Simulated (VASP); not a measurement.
Input of a VASP 6.6.1 run:

Contents of INCAR:

```
ALGO     = Fast           # electronic algorithm
EDIFF    = 1E-6           # SCF threshold, eV
EDIFFG   = -0.01          # ionic threshold
ENCUT    = 600            # plane-wave cutoff, eV
GGA      = PE             # functional
IBRION   = 2              # ionic algorithm
ISIF     = 3              # what is computed and relaxed
ISMEAR   = 0              # smearing method
LASPH    = T              # aspherical terms in the spheres
LCHARG   = F              # write CHGCAR
LREAL    = F              # projectors in reciprocal space
LWAVE    = F              # write WAVECAR
NELM     = 100            # most SCF steps
NSW      = 80             # ionic steps
PREC     = Accurate       # precision mode
SIGMA    = 0.1            # smearing width, eV
```

The input KPOINTS:

```
k-points
0
Gamma
  18 18 12
```

The input POSCAR:

```
B2Ru
1.0
    3.0206628532      0.0000000000      0.0000000000
   -1.5103314266      2.6159707671      0.0000000000
    0.0000000000      0.0000000000      3.2771207707
Ru B
1 2
Direct
    0.0000000000      0.0000000000      0.0000000000
    0.3333333333      0.6666666667      0.5000000000
    0.6666666667      0.3333333333      0.5000000000
```

Potentials or basis: VASP PAW PBE potentials, release 64 (Ru_pv, B).

Run with:

```bash
$ cat potpaw_PBE.64/Ru_pv/POTCAR potpaw_PBE.64/B/POTCAR > POTCAR
$ mpirun -np 1 vasp_std > vasp.out
```

Task: Predict the relaxed cell.

Result: a = 3.019 Å, b = 3.019 Å, c = 3.281 Å, α = 90.00°, β = 90.00°, γ = 120.00°.

Task: Estimate the relaxed volume.

Result: 8.64 Å³/atom.

Stress tensor (GPa, compression positive):
```
-0.02  0.00  0.00
 0.00 -0.02  0.00
 0.00  0.00  0.07
```

The PBE cell relaxation behind this (3 atoms in its input) took 45 s on one MPI rank of Intel Xeon 6975P-C (Granite Rapids). The host was shared with other jobs.
